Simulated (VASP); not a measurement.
# Cs2ScAgBr6 (Fm-3m) in VASP: single point with PBEsol

Aim: the single point of Cs2ScAgBr6 with PBEsol.

Program: VASP 6.6.1. These are calculated values, not measurements. Logs are shortened: lines on timing, memory, paths and dates and some standing lists are left out, and cuts for length are marked.

### Step 1. The cell of the first run

Symmetry: Fm-3m, No. 225, cubic system. The conventional cell has a = 10.846 Å, b = 10.846 Å, c = 10.846 Å, α = 90.00°, β = 90.00°, γ = 90.00°. Within 5.0 Å of Cs (site symmetry -43m) lie 12 Br at 3.84 Å and 4 Sc at 4.70 Å and 4 Ag at 4.70 Å. Sc (site symmetry m-3m) has 6 Br at 2.63 Å within 3.5 Å. Ag (site symmetry m-3m) has 6 Br at 2.79 Å within 3.7 Å. Within 3.5 Å of Br (site symmetry 4mm) lie 1 Sc at 2.63 Å and 1 Ag at 2.79 Å.

### Step 2. Single point, PBEsol

File INCAR:

```
SYSTEM = Cs2ScAgBr6
PREC = Accurate
ENCUT = 520
EDIFF = 1E-6
ISMEAR = 0
SIGMA = 0.05
LREAL = .False.
LASPH = .True.
NELM = 80
ALGO = Normal
ISIF = 2
LWAVE = .False.
LCHARG = .False.
GGA = PS
NBANDS = 52
```

File KPOINTS:

```
regular mesh
0
Gamma
  4 4 4
  0 0 0
```

File POSCAR:

```
Cs2ScAgBr6
1.0
    0.0000000000      5.4230321776      5.4230321776
    5.4230321776      0.0000000000      5.4230321776
    5.4230321776      5.4230321776      0.0000000000
Cs Sc Ag Br
2 1 1 6
Direct
    0.7500000000      0.7500000000      0.7500000000
    0.2500000000      0.2500000000      0.2500000000
    0.0000000000      0.0000000000      0.0000000000
    0.5000000000      0.5000000000      0.5000000000
    0.7573103756      0.2426896244      0.2426896244
    0.2426896244      0.2426896244      0.7573103756
    0.2426896244      0.7573103756      0.7573103756
    0.2426896244      0.7573103756      0.2426896244
    0.7573103756      0.2426896244      0.7573103756
    0.7573103756      0.7573103756      0.2426896244
```

Potentials or basis: VASP PAW PBE potentials, release 64 (Cs_sv, Sc_sv, Ag, Br).

Launch:

```bash
cat potpaw_PBE.64/Cs_sv/POTCAR potpaw_PBE.64/Sc_sv/POTCAR potpaw_PBE.64/Ag/POTCAR potpaw_PBE.64/Br/POTCAR > POTCAR
mpirun -np 1 vasp_std > vasp.out
```

OUTCAR:

```text
SYSTEM = Cs2ScAgBr6
   PREC = Accurate
   ENCUT = 520
   EDIFF = 1E-6
   ISMEAR = 0
   LREAL = .False.
   LASPH = .True.
   NELM = 80
   ISIF = 2
   GGA = PS

 ion  position               nearest neighbor table
   1  0.750  0.750  0.750-
   2  0.250  0.250  0.250-
   3  0.000  0.000  0.000-   5 2.63   6 2.63   7 2.63   8 2.63   9 2.63  10 2.63
   4  0.500  0.500  0.500-   5 2.79   6 2.79   7 2.79   8 2.79   9 2.79  10 2.79
   5  0.757  0.243  0.243-   3 2.63   4 2.79
   6  0.243  0.243  0.757-   3 2.63   4 2.79
   7  0.243  0.757  0.757-   3 2.63   4 2.79
   8  0.243  0.757  0.243-   3 2.63   4 2.79
   9  0.757  0.243  0.757-   3 2.63   4 2.79
  10  0.757  0.757  0.243-   3 2.63   4 2.79

  LATTYP: Found a face centered cubic cell.
 ALAT       =    10.8460643552

  Lattice vectors:

 A1 = (   0.0000000000,   5.4230321776,   5.4230321776)
 A2 = (   5.4230321776,   0.0000000000,   5.4230321776)
 A3 = (   5.4230321776,   5.4230321776,   0.0000000000)

Analysis of symmetry for initial positions (statically):
=====================================================================
 Subroutine PRICEL returns:
 Original cell was already a primitive cell.

 Routine SETGRP: Setting up the symmetry group for a
 face centered cubic supercell.

 Subroutine GETGRP returns: Found 48 space group operations
 (whereof 48 operations were pure point group operations)
 out of a pool of 48 trial point group operations.

The static configuration has the point symmetry O_h .

Analysis of symmetry for dynamics (positions and initial velocities):
=====================================================================
 Subroutine PRICEL returns:
 Original cell was already a primitive cell.

 Routine SETGRP: Setting up the symmetry group for a
 face centered cubic supercell.

 Subroutine GETGRP returns: Found 48 space group operations
 (whereof 48 operations were pure point group operations)
 out of a pool of 48 trial point group operations.

The dynamic configuration has the point symmetry O_h .

 Subroutine INISYM returns: Found 48 space group operations
 (whereof 48 operations are pure point group operations),
 and found     1 'primitive' translations

----------------------------------------------------------------------------------------

                                     Primitive cell

  volume of cell :     318.9749

  direct lattice vectors                    reciprocal lattice vectors
     0.000000000  5.423032178  5.423032178    -0.092199342  0.092199342  0.092199342
     5.423032178  0.000000000  5.423032178     0.092199342 -0.092199342  0.092199342
     5.423032178  5.423032178  0.000000000     0.092199342  0.092199342 -0.092199342

  length of vectors
     7.669325655  7.669325655  7.669325655     0.159693945  0.159693945  0.159693945

  position of ions in fractional coordinates (direct lattice)
     0.750000000  0.750000000  0.750000000
     0.250000000  0.250000000  0.250000000
     0.000000000  0.000000000  0.000000000
     0.500000000  0.500000000  0.500000000
     0.757310376  0.242689624  0.242689624
     0.242689624  0.242689624  0.757310376
     0.242689624  0.757310376  0.757310376
     0.242689624  0.757310376  0.242689624
     0.757310376  0.242689624  0.757310376
     0.757310376  0.757310376  0.242689624

  ion indices of the primitive-cell ions
   primitive index   ion index
                 1           1
                 2           2
                 3           3
                 4           4
                 5           5
                 6           6
                 7           7
                 8           8
                 9           9
                10          10

----------------------------------------------------------------------------------------

 KPOINTS: regular mesh

Automatic generation of k-mesh.
 Grid dimensions read from file:
 generate k-points for:    4    4    4

 Generating k-lattice:

  Cartesian coordinates                     Fractional coordinates (reciprocal lattice)
    -0.023049836  0.023049836  0.023049836     0.250000000  0.000000000  0.000000000
     0.023049836 -0.023049836  0.023049836     0.000000000  0.250000000  0.000000000
     0.023049836  0.023049836 -0.023049836     0.000000000  0.000000000  0.250000000

  Length of vectors
     0.039923486  0.039923486  0.039923486

  Shift w.r.t. Gamma in fractional coordinates (k-lattice)
     0.000000000  0.000000000  0.000000000

 Subroutine IBZKPT returns following result:
 ===========================================

 Found      8 irreducible k-points:

 Following reciprocal coordinates:
            Coordinates               Weight
  0.000000  0.000000  0.000000      1.000000
  0.250000  0.000000  0.000000      8.000000
  0.500000  0.000000  0.000000      4.000000
  0.250000  0.250000  0.000000      6.000000
  0.500000  0.250000  0.000000     24.000000
 -0.250000  0.250000  0.000000     12.000000
  0.500000  0.500000  0.000000      3.000000
 -0.250000  0.500000  0.250000      6.000000
   k-points           NKPTS =      8   k-points in BZ     NKDIM =      8   number of bands    NBANDS=     52
   number of dos      NEDOS =    301   number of ions     NIONS =     10
   total plane-waves  NPLWV = 216000
   dimension x,y,z NGX =    60 NGY =   60 NGZ =   60
   dimension x,y,z NGXF=   120 NGYF=  120 NGZF=  120
   ions per type =               2   1   1   6
   NGX,Y,Z   is equivalent  to a cutoff of  13.01, 13.01, 13.01 a.u.
   NGXF,Y,Z  is equivalent  to a cutoff of  26.01, 26.01, 26.01 a.u.
 SYSTEM =  Cs2ScAgBr6
   PREC   = accura    normal or accurate (medium, high low for compatibility)
   ISTART =      0    job   : 0-new  1-cont  2-samecut
   ICHARG =      2    charge: 1-file 2-atom 10-const
   ISPIN  =      1    spin polarized calculation?
   LNONCOLLINEAR =      F non collinear calculations
   LSORBIT =      F    spin-orbit coupling
   LASPH  =      T    aspherical Exc in radial PAW
   ENCUT  =  520.0 eV  38.22 Ry    6.18 a.u.  14.26 14.26 14.26*2*pi/ulx,y,z
   NELM   =     80;   NELMIN=  2; NELMDL= -5     # of ELM steps
   EDIFF  = 0.1E-05   stopping-criterion for ELM
   LREAL  =      F    real-space projection
[... 7 lines left out ...]
   TEBEG  =    0.0;   TEEND  =   0.0 temperature during run
   PSTRESS=    0.0 pullay stress
   NELECT =      82.0000    total number of electrons
   NUPDOWN=      -1.0000    fix difference up-down
   EMIN   =  10.00;   EMAX   =-10.00  energy-range for DOS
   EFERMI =   0.00;   METHOD = LEGACY
   ISMEAR =     0;   SIGMA  =   0.05  broadening in eV -4-tet -1-fermi 0-gaus
   EFERMI_NEDOS =   21; number of points for ismear=-14 and -15
   IALGO  =     38    algorithm
   IMIX   =      4    mixing-type and parameters
     AMIX     =   0.40;   BMIX     =  1.00
     AMIX_MAG =   1.60;   BMIX_MAG =  1.00
  volume/ion in A,a.u.               =      31.90       215.25
  Fermi-wavevector in a.u.,A,eV,Ry     =   1.040944  1.967098 14.742782  1.083564
  Thomas-Fermi vector in A             =   2.175542
   LORBIT       =      0    0 simple, 1 ext, 2 COOP (PROOUT), +10 PAW based schemes
   GGA     = PS    functional components
   LHFCALC =     F    Hartree Fock is set to
   AEXX    =    0.0000 exact exchange contribution
   IVDW    =     0    specifies the selected vdW correction
   LEPSILON=     F    determine dielectric tensor
   LRPA    =     F    only Hartree local field effects (RPA)
 non-spin polarized calculation
 Gauss-broadening in eV      SIGMA  =   0.05
  energy-cutoff  :      520.00
  volume of cell :      318.97
 maximum number of plane-waves:      8620
 NGX is ok and might be reduce to    60
   NGX = 29   NGY = 29   NGZ = 29

 number of electron      81.9999999 magnetization

 Free energy of the ion-electron system (eV)
  ---------------------------------------------------
  ext. energy  EPLUGINS =         0.00000000
  ---------------------------------------------------
  free energy    TOTEN  =       -38.03299048 eV

  energy without entropy =      -38.03299048  energy(sigma->0) =      -38.03299048

 E-fermi :   1.0988     XC(G=0):  -8.7077

 val. band max:        0.7501158809   @ k =   0.5000   0.0000   0.0000
 cond. band min:       3.4763467887   @ k =   0.5000   0.5000   0.0000
 fundamental gap:      2.7262309078
 Fermi energy:         1.0988188234

 k-point     1 :       0.0000    0.0000    0.0000
  band No.  band energies     occupation
      1     -48.2114      2.00000
      2     -26.9234      2.00000
      3     -26.9234      2.00000
      4     -26.9234      2.00000
      5     -19.1620      2.00000
      6     -19.1494      2.00000
[... 44 lines left out ...]
     51       6.0777      0.00000
     52       6.0777      0.00000

 k-point     2 :       0.2500    0.0000    0.0000
  band No.  band energies     occupation
      1     -48.2114      2.00000
      2     -26.9234      2.00000
      3     -26.9234      2.00000
      4     -26.9234      2.00000
      5     -19.1597      2.00000
      6     -19.1509      2.00000
[... 44 lines left out ...]
     51       6.3791      0.00000
     52       6.8052      0.00000

 k-point     3 :       0.5000    0.0000    0.0000
  band No.  band energies     occupation
      1     -48.2114      2.00000
      2     -26.9234      2.00000
      3     -26.9234      2.00000
      4     -26.9234      2.00000
      5     -19.1549      2.00000
      6     -19.1549      2.00000
[... 44 lines left out ...]
     51       7.0183      0.00000
     52       7.0192      0.00000
[... 166 lines left out ...]
 k-point     7 :       0.5000    0.5000    0.0000
  band No.  band energies     occupation
      1     -48.2114      2.00000
      2     -26.9234      2.00000
      3     -26.9234      2.00000
      4     -26.9234      2.00000
      5     -19.1567      2.00000
      6     -19.1526      2.00000
[... 44 lines left out ...]
     51       7.4679      0.00000
     52       7.6912      0.00000

 k-point     8 :      -0.2500    0.5000    0.2500
  band No.  band energies     occupation
      1     -48.2114      2.00000
      2     -26.9234      2.00000
      3     -26.9234      2.00000
      4     -26.9234      2.00000
      5     -19.1546      2.00000
      6     -19.1546      2.00000
[... 44 lines left out ...]
     51       7.5563      0.00000
     52       7.7091      0.00000

------------------------ aborting loop because EDIFF is reached ----------------------------------------

  FORCE on cell =-STRESS in cart. coord.  units (eV):
  Direction    XX          YY          ZZ          XY          YZ          ZX
  --------------------------------------------------------------------------------------
  -------------------------------------------------------------------------------------
  Total        0.1098885      0.1098885      0.1098885      0.0000000     -0.0000000     -0.0000000
  in kB        0.5519583      0.5519583      0.5519583      0.0000000     -0.0000000     -0.0000000
  external PRESSURE =       0.5519583 kB  Pullay stress =       0.0000000 kB

 VOLUME and BASIS-vectors are now :
 -----------------------------------------------------------------------------
  energy-cutoff  :      520.00
  volume of cell :      318.97
      direct lattice vectors                 reciprocal lattice vectors
     0.000000000  5.423032178  5.423032178    -0.092199342  0.092199342  0.092199342
     5.423032178  0.000000000  5.423032178     0.092199342 -0.092199342  0.092199342
     5.423032178  5.423032178  0.000000000     0.092199342  0.092199342 -0.092199342

 POSITION                                       TOTAL-FORCE (eV/Angst)
 -----------------------------------------------------------------------------------
      8.13455      8.13455      8.13455         0.000000     -0.000000      0.000000
      2.71152      2.71152      2.71152         0.000000     -0.000000      0.000000
      0.00000      0.00000      0.00000         0.000000     -0.000000      0.000000
      5.42303      5.42303      5.42303         0.000000     -0.000000      0.000000
      2.63223      5.42303      5.42303         0.017950     -0.000000      0.000000
      5.42303      5.42303      2.63223         0.000000     -0.000000      0.017950
      8.21384      5.42303      5.42303        -0.017950     -0.000000      0.000000
      5.42303      2.63223      5.42303         0.000000      0.017950      0.000000
      5.42303      8.21384      5.42303         0.000000     -0.017950      0.000000
      5.42303      5.42303      8.21384         0.000000     -0.000000     -0.017950
 -----------------------------------------------------------------------------------
    total drift:                               -0.000000     -0.000000      0.000000

  FREE ENERGIE OF THE ION-ELECTRON SYSTEM (eV)
  ---------------------------------------------------
  free  energy   TOTEN  =       -38.0329904788 eV

  energy  without entropy=      -38.0329904788  energy(sigma->0) =      -38.03299048
```

Run time: 3.4 min. Hardware: 1 thread of Intel Xeon Platinum 8259CL at 2.50GHz (Skylake/Cascade Lake), shared host; peak memory 0.59 GiB.

What came out:

```yaml
Free_energy: -38.0330 eV
Pressure: 0.1 GPa
Largest_force: 0.018 eV/Å
Band_gap_on_the_k_mesh: 2.73 eV (least direct gap 2.79 eV)
```

Forces on the atoms (eV/Å):
```
Cs   0.000  0.000  0.000
Cs   0.000  0.000  0.000
Sc   0.000  0.000  0.000
Ag   0.000  0.000  0.000
Br   0.018  0.000  0.000
Br   0.000  0.000  0.018
Br  -0.018  0.000  0.000
Br   0.000  0.018  0.000
Br   0.000 -0.018  0.000
Br   0.000  0.000 -0.018
```

Caveat: the PAW data sets were made with another functional, which shifts forces and pressure a little; spin-orbit coupling is left out, which moves the levels of the heavy elements. A k mesh can miss the band edges.
